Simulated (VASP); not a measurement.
# GaAs (F-43m) in VASP: single point with LDA

Aim: the single point of GaAs with LDA.

Program: VASP 6.6.1. These are calculated values, not measurements. Logs are shortened: lines on timing, memory, paths and dates and some standing lists are left out, and cuts for length are marked.

**Experimental background.**

From “Evidence of valence band perturbations in GaAsN/GaAs(001): A combined variable-angle spectroscopic ellipsometry and modulated photoreflectance investigation”, 2008, arxiv:0805.2212, for a bulk crystal of GaAs at 300 K: band gap 1.418 ± 0.005 eV (direct).

The results are compared with them further down.

**1. Starting point**

Symmetry: F-43m, No. 216, cubic system. The conventional cell has a = 5.654 Å, b = 5.654 Å, c = 5.654 Å, α = 90.00°, β = 90.00°, γ = 90.00°. Around Ga (site symmetry -43m) lie 4 As at 2.45 Å. Around As (site symmetry -43m) lie 4 Ga at 2.45 Å.

**2. Single point, LDA**

Input file INCAR:

```
PREC = Accurate
ENCUT = 520
EDIFF = 1E-6
ISMEAR = 0
SIGMA = 0.01
LREAL = False
LASPH = True
NELM = 60
ALGO = Normal
ISIF = 2
LWAVE = False
LCHARG = True
GGA = CA
LELF = True
LVHAR = True
NBANDS = 16
LUSENCCL = False
```

Input file KPOINTS:

```
regular mesh
0
Gamma
  6 6 6
```

Input file POSCAR:

```
GaAs
1.0
    0.0000000000      2.8268500000      2.8268500000
    2.8268500000      0.0000000000      2.8268500000
    2.8268500000      2.8268500000      0.0000000000
Ga As
1 1
Direct
    0.0000000000      0.0000000000      0.0000000000
    0.2500000000      0.2500000000      0.2500000000
```

Potentials or basis: VASP PAW LDA potentials, release 64 (Ga_d, As).

Command:

```console
$ cat potpaw_LDA.64/Ga_d/POTCAR potpaw_LDA.64/As/POTCAR > POTCAR
$ mpirun -np 1 vasp_std > vasp.out
```

OUTCAR:

```text
PREC = Accurate
   ENCUT = 520
   EDIFF = 1E-6
   ISMEAR = 0
   LREAL = False
   LASPH = True
   NELM = 60
   ISIF = 2
   GGA = CA

 ion  position               nearest neighbor table
   1  0.000  0.000  0.000-   2 2.45   2 2.45   2 2.45   2 2.45
   2  0.250  0.250  0.250-   1 2.45   1 2.45   1 2.45   1 2.45

  LATTYP: Found a face centered cubic cell.
 ALAT       =     5.6537000000

  Lattice vectors:

 A1 = (   0.0000000000,   2.8268500000,   2.8268500000)
 A2 = (   2.8268500000,   0.0000000000,   2.8268500000)
 A3 = (   2.8268500000,   2.8268500000,   0.0000000000)

Analysis of symmetry for initial positions (statically):
=====================================================================
 Subroutine PRICEL returns:
 Original cell was already a primitive cell.

 Routine SETGRP: Setting up the symmetry group for a
 face centered cubic supercell.

 Subroutine GETGRP returns: Found 24 space group operations
 (whereof 24 operations were pure point group operations)
 out of a pool of 48 trial point group operations.

The static configuration has the point symmetry T_d .

Analysis of symmetry for dynamics (positions and initial velocities):
=====================================================================
 Subroutine PRICEL returns:
 Original cell was already a primitive cell.

 Routine SETGRP: Setting up the symmetry group for a
 face centered cubic supercell.

 Subroutine GETGRP returns: Found 24 space group operations
 (whereof 24 operations were pure point group operations)
 out of a pool of 48 trial point group operations.

The dynamic configuration has the point symmetry T_d .

 Subroutine INISYM returns: Found 24 space group operations
 (whereof 24 operations are pure point group operations),
 and found     1 'primitive' translations

----------------------------------------------------------------------------------------

                                     Primitive cell

  volume of cell :      45.1792

  direct lattice vectors                    reciprocal lattice vectors
     0.000000000  2.826850000  2.826850000    -0.176875321  0.176875321  0.176875321
     2.826850000  0.000000000  2.826850000     0.176875321 -0.176875321  0.176875321
     2.826850000  2.826850000  0.000000000     0.176875321  0.176875321 -0.176875321

  length of vectors
     3.997769609  3.997769609  3.997769609     0.306357042  0.306357042  0.306357042

  position of ions in fractional coordinates (direct lattice)
     0.000000000  0.000000000  0.000000000
     0.250000000  0.250000000  0.250000000
[... 69 lines left out ...]
   LREAL  =      F    real-space projection
   EDIFFG = 0.1E-04   stopping-criterion for IOM
   NSW    =      0    number of steps for IOM
   IBRION =     -1    ionic relax: 0-MD 1-quasi-New 2-CG
   NFREE  =      0    steps in history (QN), initial steepest desc. (CG)
   ISIF   =      2    stress and relaxation
   ISYM   =      2    0-nonsym 1-usesym 2-fastsym
   POTIM  = 0.5000    time-step for ionic-motion
   TEBEG  =    0.0;   TEEND  =   0.0 temperature during run
   PSTRESS=    0.0 pullay stress
   NELECT =      18.0000    total number of electrons
   NUPDOWN=      -1.0000    fix difference up-down
   EMIN   =  10.00;   EMAX   =-10.00  energy-range for DOS
   EFERMI =   0.00;   METHOD = LEGACY
   ISMEAR =     0;   SIGMA  =   0.01  broadening in eV -4-tet -1-fermi 0-gaus
   EFERMI_NEDOS =   21; number of points for ismear=-14 and -15
   IALGO  =     38    algorithm
   IMIX   =      4    mixing-type and parameters
     AMIX     =   0.40;   BMIX     =  1.00
     AMIX_MAG =   1.60;   BMIX_MAG =  1.00
  volume/ion in A,a.u.               =      22.59       152.44
  Fermi-wavevector in a.u.,A,eV,Ry     =   1.204628  2.276417 19.743799  1.451128
  Thomas-Fermi vector in A             =   2.340347
   LORBIT       =      0    0 simple, 1 ext, 2 COOP (PROOUT), +10 PAW based schemes
   GGA     = CA    functional components
   LHFCALC =     F    Hartree Fock is set to
   AEXX    =    0.0000 exact exchange contribution
   IVDW    =     0    specifies the selected vdW correction
   LEPSILON=     F    determine dielectric tensor
   LRPA    =     F    only Hartree local field effects (RPA)
 non-spin polarized calculation
 Gauss-broadening in eV      SIGMA  =   0.01
  energy-cutoff  :      520.00
  volume of cell :       45.18
 maximum number of plane-waves:      1243
 NGX is ok and might be reduce to    30
   NGX = 15   NGY = 15   NGZ = 15

 number of electron      17.9999995 magnetization

 Free energy of the ion-electron system (eV)
  ---------------------------------------------------
  ext. energy  EPLUGINS =         0.00000000
  ---------------------------------------------------
  free energy    TOTEN  =        -9.60963588 eV

  energy without entropy =       -9.60963588  energy(sigma->0) =       -9.60963588

 E-fermi :   3.8921     XC(G=0):  -9.9097

 val. band max:        3.8106017387   @ k =   0.0000   0.0000   0.0000
 cond. band min:       4.1382377360   @ k =   0.0000   0.0000   0.0000
 fundamental gap:      0.3276359974
 Fermi energy:         3.8921225511

 k-point     1 :       0.0000    0.0000    0.0000
  band No.  band energies     occupation
      1     -11.1312      2.00000
      2     -11.1312      2.00000
      3     -11.1312      2.00000
      4     -11.0534      2.00000
      5     -11.0534      2.00000
      6      -8.9549      2.00000
[... 281 lines left out ...]
      3     -11.0869      2.00000
      4     -11.0682      2.00000
      5     -11.0464      2.00000
      6      -6.4042      2.00000
[... 8 lines left out ...]
     15      15.9567      0.00000
     16      17.0352      0.00000

------------------------ aborting loop because EDIFF is reached ----------------------------------------

  FORCE on cell =-STRESS in cart. coord.  units (eV):
  Direction    XX          YY          ZZ          XY          YZ          ZX
  --------------------------------------------------------------------------------------
  -------------------------------------------------------------------------------------
  Total       -0.4635520     -0.4635520     -0.4635520      0.0000000      0.0000000      0.0000000
  in kB      -16.4388242    -16.4388242    -16.4388242      0.0000000      0.0000000      0.0000000
  external PRESSURE =     -16.4388242 kB  Pullay stress =       0.0000000 kB

 VOLUME and BASIS-vectors are now :
 -----------------------------------------------------------------------------
  energy-cutoff  :      520.00
  volume of cell :       45.18
      direct lattice vectors                 reciprocal lattice vectors
     0.000000000  2.826850000  2.826850000    -0.176875321  0.176875321  0.176875321
     2.826850000  0.000000000  2.826850000     0.176875321 -0.176875321  0.176875321
     2.826850000  2.826850000  0.000000000     0.176875321  0.176875321 -0.176875321

 POSITION                                       TOTAL-FORCE (eV/Angst)
 -----------------------------------------------------------------------------------
      0.00000      0.00000      0.00000        -0.000000     -0.000000     -0.000000
      1.41342      1.41342      1.41342         0.000000      0.000000      0.000000
 -----------------------------------------------------------------------------------
    total drift:                               -0.000000     -0.000000     -0.000000

  FREE ENERGIE OF THE ION-ELECTRON SYSTEM (eV)
  ---------------------------------------------------
  free  energy   TOTEN  =        -9.6096358823 eV

  energy  without entropy=       -9.6096358823  energy(sigma->0) =       -9.60963588
```

OSZICAR:

```text
N       E                     dE             d eps       ncg     rms          rms(c)
DAV:   1     0.882927875323E+02    0.88293E+02   -0.89970E+03   512   0.152E+03
DAV:   2    -0.233612043251E+01   -0.90629E+02   -0.86527E+02   576   0.328E+02
DAV:   3    -0.972297138256E+01   -0.73869E+01   -0.73637E+01   640   0.701E+01
DAV:   4    -0.984017810212E+01   -0.11721E+00   -0.11719E+00   632   0.988E+00
DAV:   5    -0.984183211006E+01   -0.16540E-02   -0.16540E-02   616   0.108E+00    0.299E+00
DAV:   6    -0.965433489981E+01    0.18750E+00   -0.21908E-01   800   0.815E+00    0.175E+00
DAV:   7    -0.961297600012E+01    0.41359E-01   -0.62932E-02   712   0.184E+00    0.522E-01
DAV:   8    -0.960964572100E+01    0.33303E-02   -0.91625E-03   664   0.104E+00    0.102E-01
DAV:   9    -0.960962342920E+01    0.22292E-04   -0.68486E-04   640   0.330E-01    0.419E-02
DAV:  10    -0.960963077887E+01   -0.73497E-05   -0.41327E-05   792   0.657E-02    0.222E-02
DAV:  11    -0.960963602126E+01   -0.52424E-05   -0.71874E-06   576   0.415E-02    0.251E-03
DAV:  12    -0.960963588230E+01    0.13897E-06   -0.47664E-07   432   0.107E-02
   1 F= -.96096359E+01 E0= -.96096359E+01  d E =-.107726E-32
```

Run time: 24 s. Hardware: 1 × NVIDIA H100 80GB with 1 thread of AMD EPYC 7R13 (Zen 3), shared host; peak memory 1.2 GiB.

What came out:

```yaml
Free_energy: -9.6096 eV
Pressure: -1.6 GPa
Band_gap_on_the_k_mesh: 0.33 eV, direct
```

**3. Against experiment**

Step 2. Measured gap of GaAs: 1.418 eV (direct; 300 K; “Evidence of valence band perturbations in GaAsN/GaAs(001): A combined variable-angle spectroscopic ellipsometry and modulated photoreflectance investigation”, 2008, arxiv:0805.2212). This calculation gives 0.33 eV (-1.09 eV). So large a miss can be the level of theory's own, or it may mean another phase, state or a wrong row. 3 values of this kind are on record (1.412 to 1.51 eV); this one was drawn at random among those near their median, those with a stated uncertainty first. Spin-orbit coupling on As, Ga is left out. The value is that of LDA, without temperature or zero-point motion. Semilocal functionals fall short of measured gaps as a rule.
